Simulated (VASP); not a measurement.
# TlCl (Fm-3m): band edges, masses and strain, part 2 of 8

Aim: the gap of TlCl, the masses at its band edges and their response to strain. The start is a computed cell from the Materials Project.

VASP 6.6.1, plane waves and PAW; the level of theory is named at each step.

So far, least gap on mesh and path (eV): step 3 (bands on a dense mesh) 2.14.

**4. Effective masses**

Level of this step: LDA; plane waves and PAW (Tl_d, Cl) (VASP).

Masses follow from the curvature at each edge; two step lengths test the parabola and the numerical noise.

Contents of INCAR:

```
SYSTEM = TlCl
PREC = Accurate
ENCUT = 400
EDIFF = 1E-08
NELM = 100
ISMEAR = 0
SIGMA = 0.02
LREAL = .FALSE.
ALGO = Normal
GGA = CA
NBANDS = 16
LORBIT = 11
LWAVE = .FALSE.
LCHARG = .FALSE.
KPAR = 4
```

Contents of POSCAR:

```
TlCl
1.0
    0.0000000000      3.2195510000      3.2195510000
    3.2195510000      0.0000000000      3.2195510000
    3.2195510000      3.2195510000      0.0000000000
Tl Cl
1 1
Direct
    0.0000000000      0.0000000000      0.0000000000
    0.5000000000      0.5000000000      0.5000000000
```

Contents of KPOINTS:

```
Automatic mesh
0
Gamma
8 8 8
0 0 0
```

Contents of KPOINTS_OPT:

```
points round the band edges
26
Reciprocal
  0.5000000000   0.0000000000   0.0000000000 1
  0.5000000000   0.0000000000   0.0000000000 1
  0.5000000000  -0.0040992596  -0.0040992596 1
  0.5000000000   0.0040992596   0.0040992596 1
  0.4959007404   0.0000000000  -0.0040992596 1
  0.5040992596   0.0000000000   0.0040992596 1
  0.4959007404  -0.0040992596   0.0000000000 1
  0.5040992596   0.0040992596   0.0000000000 1
  0.5000000000  -0.0153722237  -0.0153722237 1
  0.5000000000   0.0153722237   0.0153722237 1
  0.4846277763   0.0000000000  -0.0153722237 1
  0.5153722237   0.0000000000   0.0153722237 1
  0.4846277763  -0.0153722237   0.0000000000 1
  0.5153722237   0.0153722237   0.0000000000 1
  0.5000000000  -0.0040992596  -0.0040992596 1
  0.5000000000   0.0040992596   0.0040992596 1
  0.4959007404   0.0000000000  -0.0040992596 1
  0.5040992596   0.0000000000   0.0040992596 1
  0.4959007404  -0.0040992596   0.0000000000 1
  0.5040992596   0.0040992596   0.0000000000 1
  0.5000000000  -0.0153722237  -0.0153722237 1
  0.5000000000   0.0153722237   0.0153722237 1
  0.4846277763   0.0000000000  -0.0153722237 1
  0.5153722237   0.0000000000   0.0153722237 1
  0.4846277763  -0.0153722237   0.0000000000 1
  0.5153722237   0.0153722237   0.0000000000 1
```

The projector-augmented-wave data sets are Tl_d and Cl (LDA family, release 64).

Command:

```
$ mpirun -np 4 vasp_std
```

The program printed:

```text
[... set-up lines as in an earlier step ...]
 entering main loop
       N       E                     dE             d eps       ncg     rms          rms(c)
[... 11 cycles as in an earlier step ...]
DAV:  12    -0.689426593016E+01   -0.39567E-06   -0.82816E-06  1176   0.163E-02    0.945E-03
DAV:  13    -0.689426582827E+01    0.10188E-06   -0.16128E-06  1304   0.703E-03    0.294E-03
DAV:  14    -0.689426585668E+01   -0.28411E-07   -0.14729E-07  1160   0.232E-03    0.729E-04
DAV:  15    -0.689426584729E+01    0.93949E-08   -0.37466E-08  1112   0.107E-03
   1 F= -.68942658E+01 E0= -.68942658E+01  d E =-.138774E-15
 Start KPOINTS_OPT (optional k-point list driver)
k-point batch [1-26\26]
       N       E                     dE             ncg
DAV:   1    -0.709472285253E+03   -0.13068E+05      896
DAV:   2    -0.284115869040E+04   -0.21317E+04     1016
DAV:   3    -0.292577499019E+04   -0.84616E+02      936
DAV:   4    -0.292636562375E+04   -0.59063E+00     1200
DAV:   5    -0.292637281941E+04   -0.71957E-02     1000
DAV:   6    -0.292637298574E+04   -0.16634E-03     1184
DAV:   7    -0.292637299034E+04   -0.45917E-05     1104
DAV:   8    -0.292637299048E+04   -0.14415E-06     1200
DAV:   9    -0.292637299048E+04   -0.33560E-08      920
```

Run time: 10 s. Hardware: 4 MPI ranks of Intel Xeon 6975P-C (Granite Rapids), shared host; peak memory 0.65 GiB.

Parts of OUTCAR (step 4):

```text
The static configuration has the point symmetry O_h .

 Found     29 irreducible k-points:

   NELECT =      20.0000    total number of electrons

 E-fermi :   1.4427

 k-point     1 :       0.0000    0.0000    0.0000
  band No.  band energies     occupation
    ...
      6      -8.4111      2.00000
      7      -2.8002      2.00000
      8      -0.4937      2.00000
      9      -0.4937      2.00000
     10      -0.4937      2.00000
     11       8.0754      0.00000
     12       8.0754      0.00000
     13       8.0754      0.00000
     14      10.0627      0.00000
     15      10.0627      0.00000
    ...

 k-point     2 :       0.1250    0.0000    0.0000
  band No.  band energies     occupation
    ...
      6      -8.4130      2.00000
      7      -2.9976      2.00000
      8      -0.4705      2.00000
      9      -0.4705      2.00000
     10      -0.2211      2.00000
     11       6.8873      0.00000
     12       7.5799      0.00000
     13       7.5799      0.00000
     14       9.8203      0.00000
     15      10.3737      0.00000
    ...

  Total       -1.0690399     -1.0690399     -1.0690399     -0.0000000     -0.0000000      0.0000000
  in kB      -25.6618866    -25.6618866    -25.6618866     -0.0000000     -0.0000000      0.0000000
  external PRESSURE =     -25.6618866 kB  Pullay stress =       0.0000000 kB

 POSITION                                       TOTAL-FORCE (eV/Angst)
 -----------------------------------------------------------------------------------
      0.00000      0.00000      0.00000         0.000000      0.000000      0.000000
      3.21955      3.21955      3.21955        -0.000000     -0.000000     -0.000000
 -----------------------------------------------------------------------------------
    total drift:                                0.000000      0.000000      0.000000

  FREE ENERGIE OF THE ION-ELECTRON SYSTEM (eV)
  ---------------------------------------------------
  free  energy   TOTEN  =        -6.8942658473 eV

  energy  without entropy=       -6.8942658473  energy(sigma->0) =       -6.89426585

 total charge
# of ion       s       p       d       tot
------------------------------------------
    1        1.309   0.126   9.660  11.095
    2        1.599   3.460   0.000   5.059
--------------------------------------------------
tot          2.908   3.586   9.660  16.154

[... 8 parts as in an earlier step ...]

[... 5 further parts left out ...]
```

Numbers from this step:

* SCF cycles: 15
* bands: 16
* irreducible k-points: 29
* Fermi energy: 1.443 eV
* pressure: -2.566 GPa

Central differences; holes have negative curvature. Effective masses along the Cartesian axes:

| edge | band from the gap | direction | step (Å⁻¹) | mass (electron masses) |
| --- | --- | --- | --- | --- |
| VBM | -1 | x | 0.008 | -0.441 |
| VBM | -1 | y | 0.008 | -0.441 |
| VBM | -1 | z | 0.008 | -0.441 |
| VBM | -1 | x | 0.03 | -0.4451 |
| VBM | -1 | y | 0.03 | -0.4451 |
| VBM | -1 | z | 0.03 | -0.4451 |
| CBM | 1 | x | 0.008 | 0.3311 |
| CBM | 1 | y | 0.008 | 0.3311 |
| CBM | 1 | z | 0.008 | 0.3311 |
| CBM | 1 | x | 0.03 | 0.3335 |
| CBM | 1 | y | 0.03 | 0.3335 |
| CBM | 1 | z | 0.03 | 0.3335 |

The run ends at a pressure of -2.57 GPa.

**5. Bands with spin-orbit coupling**

This step: LDA, spin-orbit coupling; plane waves and PAW (Tl_d, Cl) (VASP 6.6.1).

Spin-orbit coupling can split and shift the band edges, more so for heavy elements, so the bands are solved again with spinors.

Contents of INCAR:

```
SYSTEM = TlCl
PREC = Accurate
ENCUT = 400
EDIFF = 1E-06
NELM = 100
ISMEAR = 0
SIGMA = 0.02
LREAL = .FALSE.
ALGO = Normal
GGA = CA
LNONCOLLINEAR = .TRUE.
MAGMOM = 0 0 0 0 0 0
NBANDS = 32
GGA_COMPAT = .FALSE.
LASPH = .TRUE.
LSORBIT = .TRUE.
LORBIT = 11
LWAVE = .FALSE.
LCHARG = .FALSE.
KPAR = 4
ISIF = 2
```

POSCAR is that of step 4.

KPOINTS is that of step 4.

Contents of KPOINTS_OPT:

```
Line mode
16
Line-mode
Reciprocal
  0.00000000   0.00000000   0.00000000 GAMMA
  0.50000000   0.00000000   0.50000000 X

  0.50000000   0.00000000   0.50000000 X
  0.50000000   0.25000000   0.75000000 W

  0.50000000   0.25000000   0.75000000 W
  0.37500000   0.37500000   0.75000000 K

  0.37500000   0.37500000   0.75000000 K
  0.00000000   0.00000000   0.00000000 GAMMA

  0.00000000   0.00000000   0.00000000 GAMMA
  0.50000000   0.50000000   0.50000000 L

  0.50000000   0.50000000   0.50000000 L
  0.62500000   0.25000000   0.62500000 U

  0.62500000   0.25000000   0.62500000 U
  0.50000000   0.25000000   0.75000000 W

  0.50000000   0.25000000   0.75000000 W
  0.50000000   0.50000000   0.50000000 L

  0.50000000   0.50000000   0.50000000 L
  0.37500000   0.37500000   0.75000000 K

  0.62500000   0.25000000   0.62500000 U
  0.50000000   0.00000000   0.50000000 X
```

Command:

```
$ mpirun -np 4 vasp_ncl
```

The program printed:

```text
[... set-up lines as in an earlier step ...]
 entering main loop
       N       E                     dE             d eps       ncg     rms          rms(c)
DAV:   1     0.957370182981E+02    0.95737E+02   -0.82855E+03  1944   0.879E+02
DAV:   2    -0.197743510824E+01   -0.97714E+02   -0.93853E+02  2176   0.221E+02
DAV:   3    -0.736338379900E+01   -0.53859E+01   -0.53592E+01  2240   0.449E+01
DAV:   4    -0.741658076804E+01   -0.53197E-01   -0.53185E-01  2216   0.522E+00
DAV:   5    -0.741749420822E+01   -0.91344E-03   -0.91342E-03  2240   0.693E-01    0.358E+00
DAV:   6    -0.710026656555E+01    0.31723E+00   -0.58226E-01  2120   0.424E+00    0.233E+00
DAV:   7    -0.708462594436E+01    0.15641E-01   -0.12062E-01  2200   0.156E+00    0.131E+00
DAV:   8    -0.708163964918E+01    0.29863E-02   -0.13807E-02  2168   0.764E-01    0.602E-01
DAV:   9    -0.708132658439E+01    0.31306E-03   -0.65340E-04  2216   0.189E-01    0.127E-01
DAV:  10    -0.708126477750E+01    0.61807E-04   -0.95735E-04  2136   0.161E-01    0.510E-02
DAV:  11    -0.708130946546E+01   -0.44688E-04   -0.17123E-04  2152   0.710E-02    0.128E-02
DAV:  12    -0.708130563708E+01    0.38284E-05   -0.26989E-05  2160   0.286E-02    0.842E-03
DAV:  13    -0.708130563831E+01   -0.12244E-08   -0.28174E-06  1984   0.963E-03
   1 F= -.70813056E+01 E0= -.70813056E+01  d E =-.126351E-17  mag=    -0.0000    -0.0000    -0.0000
 Start KPOINTS_OPT (optional k-point list driver)
k-point batch [1-29\160]
       N       E                     dE             ncg
DAV:   1    -0.525473309568E+03   -0.11340E+05     1944
DAV:   2    -0.331242907236E+04   -0.27870E+04     2296
DAV:   3    -0.345700338359E+04   -0.14457E+03     2280
DAV:   4    -0.345836925790E+04   -0.13659E+01     2240
DAV:   5    -0.345839325532E+04   -0.23997E-01     2296
DAV:   6    -0.345839387737E+04   -0.62205E-03     2280
DAV:   7    -0.345839389715E+04   -0.19777E-04     2288
DAV:   8    -0.345839389782E+04   -0.66655E-06     1872
[...]
k-point batch [146-160\160]
       N       E                     dE             ncg
DAV:   1     0.667020429835E+04   -0.84860E+04     1008
DAV:   2     0.525804870323E+04   -0.14122E+04     1176
DAV:   3     0.518768262154E+04   -0.70366E+02     1136
DAV:   4     0.518706519458E+04   -0.61743E+00     1184
DAV:   5     0.518705352265E+04   -0.11672E-01     1184
DAV:   6     0.518705320809E+04   -0.31456E-03     1200
DAV:   7     0.518705319803E+04   -0.10061E-04     1184
DAV:   8     0.518705319768E+04   -0.34978E-06     1040
```

Elapsed: 95 s, on 4 MPI ranks; peak memory 1.2 GiB.

OUTCAR, selected parts (step 5):

```text
   k-points           NKPTS =     29   k-points in BZ     NKDIM =     29   number of bands    NBANDS=     32

   NELECT =      20.0000    total number of electrons

 E-fermi :   1.4373

 k-point     1 :       0.0000    0.0000    0.0000
  band No.  band energies     occupation
    ...
     16      -0.6348      1.00000
     17      -0.4628      1.00000
     18      -0.4628      1.00000
     19      -0.4628      1.00000
     20      -0.4628      1.00000
     21       6.6942      0.00000
     22       6.6942      0.00000
     23       8.6742      0.00000
     24       8.6742      0.00000
     25       8.6742      0.00000
    ...

  Total       -1.1252132     -1.1252132     -1.1252132     -0.0000000      0.0000000     -0.0000000
  in kB      -27.0103051    -27.0103051    -27.0103051     -0.0000000      0.0000000     -0.0000000
  external PRESSURE =     -27.0103051 kB  Pullay stress =       0.0000000 kB

 POSITION                                       TOTAL-FORCE (eV/Angst)
 -----------------------------------------------------------------------------------
      0.00000      0.00000      0.00000        -0.000000     -0.000000     -0.000000
      3.21955      3.21955      3.21955         0.000000      0.000000      0.000000
 -----------------------------------------------------------------------------------
    total drift:                                0.000000      0.000000      0.000000

  FREE ENERGIE OF THE ION-ELECTRON SYSTEM (eV)
  ---------------------------------------------------
  free  energy   TOTEN  =        -7.0813056383 eV

  energy  without entropy=       -7.0813056383  energy(sigma->0) =       -7.08130564

 Spin-Orbit-Coupling matrix elements
 Ion:    1  E_soc:     -0.3745572
 Ion:    2  E_soc:     -0.0048455

 magnetization (x)
# of ion       s       p       d       tot
------------------------------------------
    1        0.000  -0.000   0.000   0.000
    2        0.000  -0.000   0.000  -0.000
--------------------------------------------------
tot          0.000  -0.000   0.000   0.000

 magnetization (y)
# of ion       s       p       d       tot
------------------------------------------
    1       -0.000  -0.000  -0.000  -0.000
    2        0.000   0.000   0.000   0.000
--------------------------------------------------
tot         -0.000  -0.000  -0.000  -0.000

 magnetization (z)
# of ion       s       p       d       tot
------------------------------------------
    1        0.000  -0.000   0.000   0.000
    2       -0.000   0.000   0.000   0.000
--------------------------------------------------
tot          0.000   0.000   0.000   0.000

[... 7 parts as in an earlier step ...]

[... 9 further parts left out ...]
```

VASP adds spin-orbit coupling inside the spheres on scalar-relativistic partial waves, which describe the 6p1/2 states imperfectly, so such gaps can be off by a tenth of an eV or more.

Numbers from this step:

```
SCF cycles                        : 13
bands                             : 32
free energy (TOTEN)               : -7.081 eV
Fermi energy                      : 1.437 eV
pressure                          : -2.701 GPa
least gap on mesh and path        : 1.988 eV
least direct gap on mesh and path : 1.988 eV
```

The spin moment in the PAW sphere vanishes on all atoms.

On-site spin-orbit energy by atom:

| atom | on-site spin-orbit energy (eV) |
| --- | --- |
| Tl1 | -0.375 |
| Cl2 | -0.005 |

The electronic bands at the labelled points (eV, zero at the valence-band top; v1 is the highest filled band, c1 the lowest empty one):

| point | v4 | v3 | v2 | v1 | c1 | c2 | c3 | c4 |
| --- | --- | --- | --- | --- | --- | --- | --- | --- |
| Γ | -1.79 | -1.79 | -1.79 | -1.79 | 5.37 | 5.37 | 7.35 | 7.35 |
| 0.53 of the way | -2.03 | -2.03 | -1.16 | -1.16 | 3.56 | 3.56 | 5.60 | 5.60 |
| X | -2.40 | -2.40 | -2.25 | -2.25 | 4.52 | 4.52 | 5.72 | 5.72 |
| 0.47 of the way | -2.43 | -2.43 | -1.66 | -1.66 | 4.31 | 4.31 | 5.20 | 5.20 |
| W | -2.71 | -2.71 | -0.93 | -0.93 | 3.79 | 3.79 | 4.89 | 4.89 |
| 0.53 of the way | -2.38 | -2.38 | -1.13 | -1.13 | 3.82 | 3.82 | 4.82 | 4.82 |
| K | -2.08 | -2.08 | -1.37 | -1.37 | 3.84 | 3.84 | 4.79 | 4.79 |
| 0.47 of the way | -1.65 | -1.65 | -0.59 | -0.59 | 3.06 | 3.06 | 4.77 | 4.77 |
| Γ | -1.79 | -1.79 | -1.79 | -1.79 | 5.37 | 5.37 | 7.35 | 7.35 |
| 0.47 of the way | -1.72 | -1.72 | -1.05 | -1.05 | 3.79 | 3.79 | 5.23 | 5.23 |
| L | -1.64 | -1.64 | 0.00 | 0.00 | 1.99 | 1.99 | 4.16 | 4.16 |
| 0.47 of the way | -1.80 | -1.80 | -0.51 | -0.51 | 2.65 | 2.65 | 4.43 | 4.43 |
| U | -2.08 | -2.08 | -1.37 | -1.37 | 3.84 | 3.84 | 4.79 | 4.79 |
| 0.53 of the way | -2.43 | -2.43 | -1.09 | -1.09 | 3.81 | 3.81 | 4.83 | 4.83 |
| W | -2.71 | -2.71 | -0.93 | -0.93 | 3.79 | 3.79 | 4.89 | 4.89 |
| 0.53 of the way | -1.94 | -1.94 | -0.59 | -0.59 | 2.80 | 2.80 | 4.49 | 4.49 |
| L | -1.64 | -1.64 | 0.00 | 0.00 | 1.99 | 1.99 | 4.16 | 4.16 |
| 0.47 of the way | -1.80 | -1.80 | -0.51 | -0.51 | 2.65 | 2.65 | 4.43 | 4.43 |
| K | -2.08 | -2.08 | -1.37 | -1.37 | 3.84 | 3.84 | 4.79 | 4.79 |
| jump to U | -2.08 | -2.08 | -1.37 | -1.37 | 3.84 | 3.84 | 4.79 | 4.79 |
| 0.47 of the way | -2.26 | -2.26 | -1.94 | -1.94 | 4.38 | 4.38 | 5.20 | 5.20 |
| X | -2.40 | -2.40 | -2.25 | -2.25 | 4.52 | 4.52 | 5.72 | 5.72 |

Of the projections kept (Tl, Cl), the largest for each band there; the rest of the weight can lie on other orbitals:

| point | v4 | v3 | v2 | v1 | c1 | c2 | c3 | c4 |
| --- | --- | --- | --- | --- | --- | --- | --- | --- |
| Γ | Cl 0.98 | Cl 0.98 | Cl 0.98 | Cl 0.98 | Tl 0.90 | Tl 0.90 | Tl 0.92 | Tl 0.92 |
| X | Cl 0.94 | Cl 0.94 | Cl 0.95 | Cl 0.95 | Cl 0.53 | Cl 0.53 | Tl 0.63 | Tl 0.63 |
| W | Cl 0.92 | Cl 0.92 | Cl 0.74 | Cl 0.74 | Tl 0.76 | Tl 0.76 | Tl 0.59 | Tl 0.59 |
| K | Cl 0.94 | Cl 0.94 | Cl 0.66 | Cl 0.66 | Tl 0.63 | Tl 0.63 | Cl 0.52 | Cl 0.52 |
| Γ | Cl 0.98 | Cl 0.98 | Cl 0.98 | Cl 0.98 | Tl 0.90 | Tl 0.90 | Tl 0.92 | Tl 0.92 |
| L | Cl 0.97 | Cl 0.97 | Cl 0.63 | Cl 0.63 | Tl 0.84 | Tl 0.84 | Tl 0.99 | Tl 0.99 |

[end of part 2 of 8]

[Lines on the potential files, build, host, timing and source positions are cut from VASP's logs without a mark.]

[Logs are printed without paths, hosts, clocks, repeated set-up lines and the standing remarks that a program may print on its own settings, such as how far it seeks lower states.]

[Hosts, paths, dates, database ids (printed as entryN), source tags and the programs' standing remarks are cut or masked in the printed files.]

[In band tables of VASP the shares of atoms and orbitals are scaled to a sum of 1 inside the atoms' spheres.]

[Gaps and slopes under strain along one axis are those of the sampled path and mesh points; where strain splits equal valleys, another of them can be the edge.]
